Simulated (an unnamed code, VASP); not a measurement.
# Cross-check of CoSi2 between VASP and the unnamed code

Aim: how closely do two programs agree when they are given the same cell, functional and k mesh? The cell is taken from a series of runs on this material, whose earlier steps may have relaxed, scaled, displaced or heated it; both programs get it as it stands.

Main program and level: unnamed code; plane waves, with VASP 6.6.1 beside it; PBEsol.

## (1) Set-up

The structure is trigonal, space group R-3m (No. 166). The conventional cell has a = 3.681 Å, b = 3.681 Å, c = 9.365 Å, α = 90.00°, β = 90.00°, γ = 120.00°. Si has 4 Co at 2.28 to 2.31 Å nearest. Nearest to Co lie 8 Si at 2.28 to 2.31 Å. Farther neighbours are not listed.

## (2) VASP: zone-centre phonons, PBEsol

Second derivatives magnify differences that forces hide, and they need a tight electronic threshold.

Lines of VASP's logs that name or quote its potential files are left out.

INCAR reads:

```
SYSTEM = CoSi2
PREC = Accurate
ENCUT = 600
EDIFF = 1E-08
NELM = 120
ISMEAR = 1
SIGMA = 0.2
LREAL = .FALSE.
ALGO = Normal
GGA = PS
NBANDS = 14
LASPH = .TRUE.
LORBIT = 11
LWAVE = .FALSE.
LCHARG = .FALSE.
ISIF = 2
IBRION = 8
GGA_COMPAT = .FALSE.
KPAR = 2
```

POSCAR reads:

```
CoSi2
1.0
    0.0668633888      2.6700129122      2.6700129122
    2.6700129122      0.0668633888      2.6700129122
    2.6700129122      2.6700129122      0.0668633888
Si Co
2 1
Direct
    0.2463463945      0.2463463945      0.2463463945
    0.7536536055      0.7536536055      0.7536536055
    0.0000000000      0.0000000000      0.0000000000
```

KPOINTS reads:

```
Automatic mesh
0
Gamma
16 16 16
0 0 0
```

The projector-augmented-wave data sets are Si and Co (PBE family, release 64).

Command:

```sh
> mpirun -np 2 vasp_std
```

Numbers of over 12 decimals in the logs are rounded to 6 here.

The log of the run:

```text
[banner, memory and clock lines left out]
running    2 mpi-ranks, on    1 nodes
 distrk:  each k-point on    1 cores,    2 groups
 distr:  one band on    1 cores,    1 groups

 POSCAR found type information on POSCAR SiCo
 POSCAR found :  2 types and       3 ions
|                                                                             |
|               ----> ADVICE to this user running VASP <----                  |
|                                                                             |
|     You enforced a specific xc type in the INCAR file but a different       |
|     [... a line on the potential file left out ...]
|     I HOPE YOU KNOW WHAT YOU ARE DOING!                                     |
|                                                                             |

 LDA part: xc-table for (Slater+PW92), standard interpolation
 POSCAR, INCAR and KPOINTS ok, starting setup
 FFT: planning ... GRIDC
 FFT: planning ... GRID_SOFT
 FFT: planning ... GRID
 WAVECAR not read
 entering main loop
       N       E                     dE             d eps       ncg     rms          rms(c)
DAV:   1     0.711664182027E+02    0.71166E+02   -0.76733E+03 11684   0.132E+03
DAV:   2    -0.183315745021E+02   -0.89498E+02   -0.81424E+02 12174   0.244E+02
DAV:   3    -0.224969349132E+02   -0.41654E+01   -0.40404E+01 15378   0.590E+01
DAV:   4    -0.225776778178E+02   -0.80743E-01   -0.80582E-01 13836   0.763E+00
DAV:   5    -0.225801012945E+02   -0.24235E-02   -0.24231E-02 15818   0.142E+00    0.157E+01
DAV:   6    -0.259478332782E+02   -0.33677E+01   -0.31570E+01 13506   0.122E+02    0.172E+01
DAV:   7    -0.209886277701E+02    0.49592E+01   -0.13891E+01 14938   0.958E+01    0.372E+00
DAV:   8    -0.209868386911E+02    0.17891E-02   -0.92755E-01 14386   0.688E+00    0.192E+00
DAV:   9    -0.209487548812E+02    0.38084E-01   -0.95151E-02 14660   0.628E+00    0.457E-01
DAV:  10    -0.209483392813E+02    0.41560E-03   -0.67824E-03 17288   0.116E+00    0.101E-01
DAV:  11    -0.209482055766E+02    0.13370E-03   -0.55496E-04 17170   0.451E-01    0.398E-02
DAV:  12    -0.209482134710E+02   -0.78944E-05   -0.29867E-05 13718   0.457E-02    0.192E-02
DAV:  13    -0.209482126477E+02    0.82322E-06   -0.23321E-06 17294   0.213E-02    0.562E-03
DAV:  14    -0.209482126641E+02   -0.16336E-07   -0.57657E-07 17538   0.929E-03    0.239E-03
DAV:  15    -0.209482127351E+02   -0.70973E-07   -0.77427E-08 16420   0.462E-03    0.787E-04
DAV:  16    -0.209482127767E+02   -0.41595E-07   -0.15794E-08  8618   0.211E-03    0.152E-04
DAV:  17    -0.209482127679E+02    0.87034E-08   -0.49252E-09  7638   0.117E-03
   1 F= -.20948213E+02 E0= -.20948436E+02  d E =0.671160E-03
 Linear response reoptimize wavefunctions to high precision
DAV:   1    -0.209482127684E+02   -0.46066E-09   -0.11980E-09  9634   0.420E-04
DAV:   2    -0.209482127685E+02   -0.41837E-10   -0.28900E-10  7188   0.189E-04
 Linear response DOF=           2
 Linear response progress:
  Degree of freedom:   1/  2
       N       E                     dE             d eps       ncg     rms          rms(c)
RMM:   1    -0.207191929150E-01   -0.20719E-01    0.27903E-02 76545   0.133E+00
RMM:   2    -0.180054416880E-01    0.27138E-02   -0.98779E-04 43375   0.588E-01    0.106E-01
RMM:   3    -0.182169148170E-01   -0.21147E-03   -0.53516E-04 51085   0.183E-01    0.569E-02
RMM:   4    -0.184338049875E-01   -0.21689E-03   -0.13658E-04 41211   0.134E-01    0.459E-02
RMM:   5    -0.184373644771E-01   -0.35595E-05   -0.42615E-05 40956   0.922E-02    0.777E-03
RMM:   6    -0.184234588050E-01    0.13906E-04   -0.64308E-06 53194   0.185E-02    0.464E-03
RMM:   7    -0.184047588562E-01    0.18700E-04   -0.13570E-06 51153   0.875E-03    0.145E-03
RMM:   8    -0.184150733975E-01   -0.10315E-04   -0.19552E-07 49414   0.398E-03    0.323E-04
RMM:   9    -0.184151685888E-01   -0.95191E-07   -0.39792E-08 57778   0.127E-03    0.143E-04
RMM:  10    -0.184145859162E-01    0.58267E-06   -0.25254E-08 53072   0.428E-04    0.566E-05
RMM:  11    -0.184147694026E-01   -0.18349E-06   -0.13301E-08 54664   0.173E-04    0.152E-05
RMM:  12    -0.184147701227E-01   -0.72016E-09   -0.12489E-08 57979   0.569E-05    0.886E-06
 first order change of Fermi-energy  -0.13950E+00
 force on displaced ion       1 direction 1 : -10.079   0.341   0.341
 Linear response progress:
  Degree of freedom:   2/  2
       N       E                     dE             d eps       ncg     rms          rms(c)
RMM:   1    -0.176161242550E+00   -0.17616E+00   -0.13233E-01 50204   0.269E+00
RMM:   2    -0.172606000197E+00    0.35552E-02   -0.30321E-03 43642   0.743E-01    0.196E-01
RMM:   3    -0.172533500070E+00    0.72500E-04   -0.58424E-04 48141   0.183E-01    0.115E-01
RMM:   4    -0.173157314154E+00   -0.62381E-03   -0.36714E-04 51467   0.136E-01    0.958E-03
RMM:   5    -0.173131740489E+00    0.25574E-04   -0.16575E-05 52033   0.361E-02    0.592E-03
RMM:   6    -0.173127361731E+00    0.43788E-05   -0.14245E-06 47707   0.125E-02    0.434E-03
RMM:   7    -0.173104380654E+00    0.22981E-04   -0.55598E-07 52581   0.677E-03    0.106E-03
RMM:   8    -0.173095491118E+00    0.88895E-05   -0.38666E-08 54032   0.171E-03    0.417E-04
RMM:   9    -0.173090776640E+00    0.47145E-05   -0.35041E-09 51287   0.446E-04    0.689E-05
RMM:  10    -0.173090785638E+00   -0.89977E-08   -0.29444E-09 55099   0.149E-04    0.226E-05
 first order change of Fermi-energy   0.44198E-03
 force on displaced ion       3 direction 1 : -13.721   0.513   0.513
 Linear response finished
```

Hardware: 2 MPI ranks of AMD EPYC 9R45 (Zen 5), shared host.

From OUTCAR (step 2):

```text
ion  position               nearest neighbor table
   1  0.246  0.246  0.246-   3 2.28   3 2.28   3 2.28   3 2.31   2 2.60   2 2.60   2 2.60   2 2.68
                             2 2.68   2 2.68
   2  0.754  0.754  0.754-   3 2.28   3 2.28   3 2.28   3 2.31   1 2.60   1 2.60   1 2.60   1 2.68
                             1 2.68   1 2.68
   3  0.000  0.000  0.000-   2 2.28   2 2.28   2 2.28   1 2.28   1 2.28   1 2.28   2 2.31   1 2.31

  LATTYP: Found a trigonal (rhomboedric) cell.
 ALAT       =     3.7765604213
 COS(alpha) =     0.5248777662

 Subroutine GETGRP returns: Found 12 space group operations
 (whereof 12 operations were pure point group operations)

The static configuration has the point symmetry D_3d.

 Found    417 irreducible k-points:

   k-points           NKPTS =    417   k-points in BZ     NKDIM =    417   number of bands    NBANDS=     14

   dimension x,y,z NGX =    30 NGY =   30 NGZ =   30
   dimension x,y,z NGXF=    60 NGYF=   60 NGZF=   60

   ENCUT  =  600.0 eV  44.10 Ry    6.64 a.u.   7.54  7.54  7.54*2*pi/ulx,y,z

   NELECT =      17.0000    total number of electrons

 k-points in reciprocal lattice and weights: Automatic mesh
   0.00000000  0.00000000  0.00000000       0.000
   0.06250000  0.00000000  0.00000000       0.001
   0.12500000  0.00000000  0.00000000       0.001
   0.18750000  0.00000000  0.00000000       0.001
   0.25000000  0.00000000  0.00000000       0.001
   0.31250000  0.00000000  0.00000000       0.001
   0.37500000  0.00000000  0.00000000       0.001
   0.43750000 -0.00000000 -0.00000000       0.001
   0.50000000  0.00000000  0.00000000       0.001
[...]
-0.43750000  0.50000000  0.43750000       0.001
   0.50000000  0.50000000  0.50000000       0.000

 average (electrostatic) potential at core
       1 -78.4886       2 -78.4886       3 -77.5009

  Total        1.0944315      1.0944315      1.0944315     -0.5416769     -0.5416769     -0.5416769
  in kB       47.8578810     47.8578810     47.8578810    -23.6867369    -23.6867369    -23.6867369
  external PRESSURE =      47.8578810 kB  Pullay stress =       0.0000000 kB

  energy-cutoff  :      600.00
  volume of cell :       36.64
      direct lattice vectors                 reciprocal lattice vectors
     0.066863389  2.670012912  2.670012912    -0.194450285  0.189699758  0.189699758
     2.670012912  0.066863389  2.670012912     0.189699758 -0.194450285  0.189699758
     2.670012912  2.670012912  0.066863389     0.189699758  0.189699758 -0.194450285

 POSITION                                       TOTAL-FORCE (eV/Angst)
 -----------------------------------------------------------------------------------
      1.33197      1.33197      1.33197        -0.000618     -0.000618     -0.000618
      4.07492      4.07492      4.07492         0.000618      0.000618      0.000618
      0.00000      0.00000      0.00000         0.000000     -0.000000      0.000000
 -----------------------------------------------------------------------------------
    total drift:                               -0.000000      0.000000      0.000000

 Eigenvectors and eigenvalues of the dynamical matrix
 ----------------------------------------------------

   1 f  =   11.001026 THz    69.121483 2PiTHz  366.954718 cm-1    45.496566 meV
             X         Y         Z           dx          dy          dz
      1.331968  1.331968  1.331968    -0.395419    0.301600    0.093819
      4.074922  4.074922  4.074922    -0.395419    0.301600    0.093819
      0.000000  0.000000  0.000000     0.545680   -0.416209   -0.129471

   2 f  =   11.001026 THz    69.121483 2PiTHz  366.954718 cm-1    45.496566 meV
             X         Y         Z           dx          dy          dz
      1.331968  1.331968  1.331968    -0.119962   -0.282462    0.402424
      4.074922  4.074922  4.074922    -0.119962   -0.282462    0.402424
      0.000000  0.000000  0.000000     0.165548    0.389798   -0.555347

   3 f  =   10.924804 THz    68.642566 2PiTHz  364.412228 cm-1    45.181338 meV
             X         Y         Z           dx          dy          dz
      1.331968  1.331968  1.331968    -0.424500    0.551145   -0.126644
      4.074922  4.074922  4.074922     0.424500   -0.551145    0.126644
      0.000000  0.000000  0.000000    -0.000000    0.000000    0.000000

   4 f  =   10.924804 THz    68.642566 2PiTHz  364.412228 cm-1    45.181338 meV
             X         Y         Z           dx          dy          dz
      1.331968  1.331968  1.331968     0.391322    0.171967   -0.563289
      4.074922  4.074922  4.074922    -0.391322   -0.171967    0.563289
      0.000000  0.000000  0.000000    -0.000000    0.000000    0.000000

   5 f  =   10.408411 THz    65.397973 2PiTHz  347.187210 cm-1    43.045709 meV
             X         Y         Z           dx          dy          dz
      1.331968  1.331968  1.331968     0.408248    0.408248    0.408248
      4.074922  4.074922  4.074922    -0.408248   -0.408248   -0.408248
      0.000000  0.000000  0.000000    -0.000000    0.000000   -0.000000

   6 f  =   10.386043 THz    65.257431 2PiTHz  346.441092 cm-1    42.953202 meV
             X         Y         Z           dx          dy          dz
      1.331968  1.331968  1.331968    -0.292108   -0.292108   -0.292108
      4.074922  4.074922  4.074922    -0.292108   -0.292108   -0.292108
      0.000000  0.000000  0.000000     0.403335    0.403335    0.403335

   7 f/i=    0.000418 THz     0.002627 2PiTHz    0.013947 cm-1     0.001729 meV
             X         Y         Z           dx          dy          dz
      1.331968  1.331968  1.331968     0.285201    0.285201    0.285201
      4.074922  4.074922  4.074922     0.285201    0.285201    0.285201
      0.000000  0.000000  0.000000     0.413103    0.413103    0.413103

   8 f/i=    0.002629 THz     0.016516 2PiTHz    0.087683 cm-1     0.010871 meV
             X         Y         Z           dx          dy          dz
      1.331968  1.331968  1.331968     0.183324    0.219359   -0.402683
      4.074922  4.074922  4.074922     0.183324    0.219359   -0.402683
      0.000000  0.000000  0.000000     0.265686    0.317911   -0.583597

   9 f/i=    0.002629 THz     0.016516 2PiTHz    0.087683 cm-1     0.010871 meV
             X         Y         Z           dx          dy          dz
      1.331968  1.331968  1.331968    -0.359136    0.338331    0.020805
      4.074922  4.074922  4.074922    -0.359136    0.338331    0.020805
      0.000000  0.000000  0.000000    -0.520486    0.490333    0.030152

 ELASTIC MODULI CONTR FROM IONIC RELAXATION (kBar)
 Direction    XX          YY          ZZ          XY          YZ          ZX
 --------------------------------------------------------------------------------
 XX         -14.1803      7.0897      7.0897     40.7319    -80.7922     39.3410
 YY           7.0897    -14.1803      7.0897     39.3410     40.7319    -80.7922
 ZZ           7.0897      7.0897    -14.1803    -80.7922     39.3410     40.7319
 XY          40.7319     39.3410    -80.7922   -671.8596     14.6000     14.6000
 YZ         -80.7922     40.7319     39.3410     14.6000   -671.8596     14.6000
 ZX          39.3410    -80.7922     40.7319     14.6000     14.6000   -671.8596
 --------------------------------------------------------------------------------
```

This run has no spin polarisation, so a moment on Co, if there is one, isn't seen. Its electron count is odd, so without a moment it is a metal by construction.

(Part 1 of 2 ends here.)

[Lines on the potential files, build, host, timing and source positions are cut from VASP's logs without a mark.]

[Logs are printed without paths, hosts, clocks, repeated set-up lines and the standing remarks that a program may print on its own settings, such as how far it seeks lower states.]

[Hosts, paths, dates, database ids (printed as entryN), source tags and the programs' standing remarks are cut or masked in the printed files.]

[VASP runs that did not converge can be left out without a line of their own.]
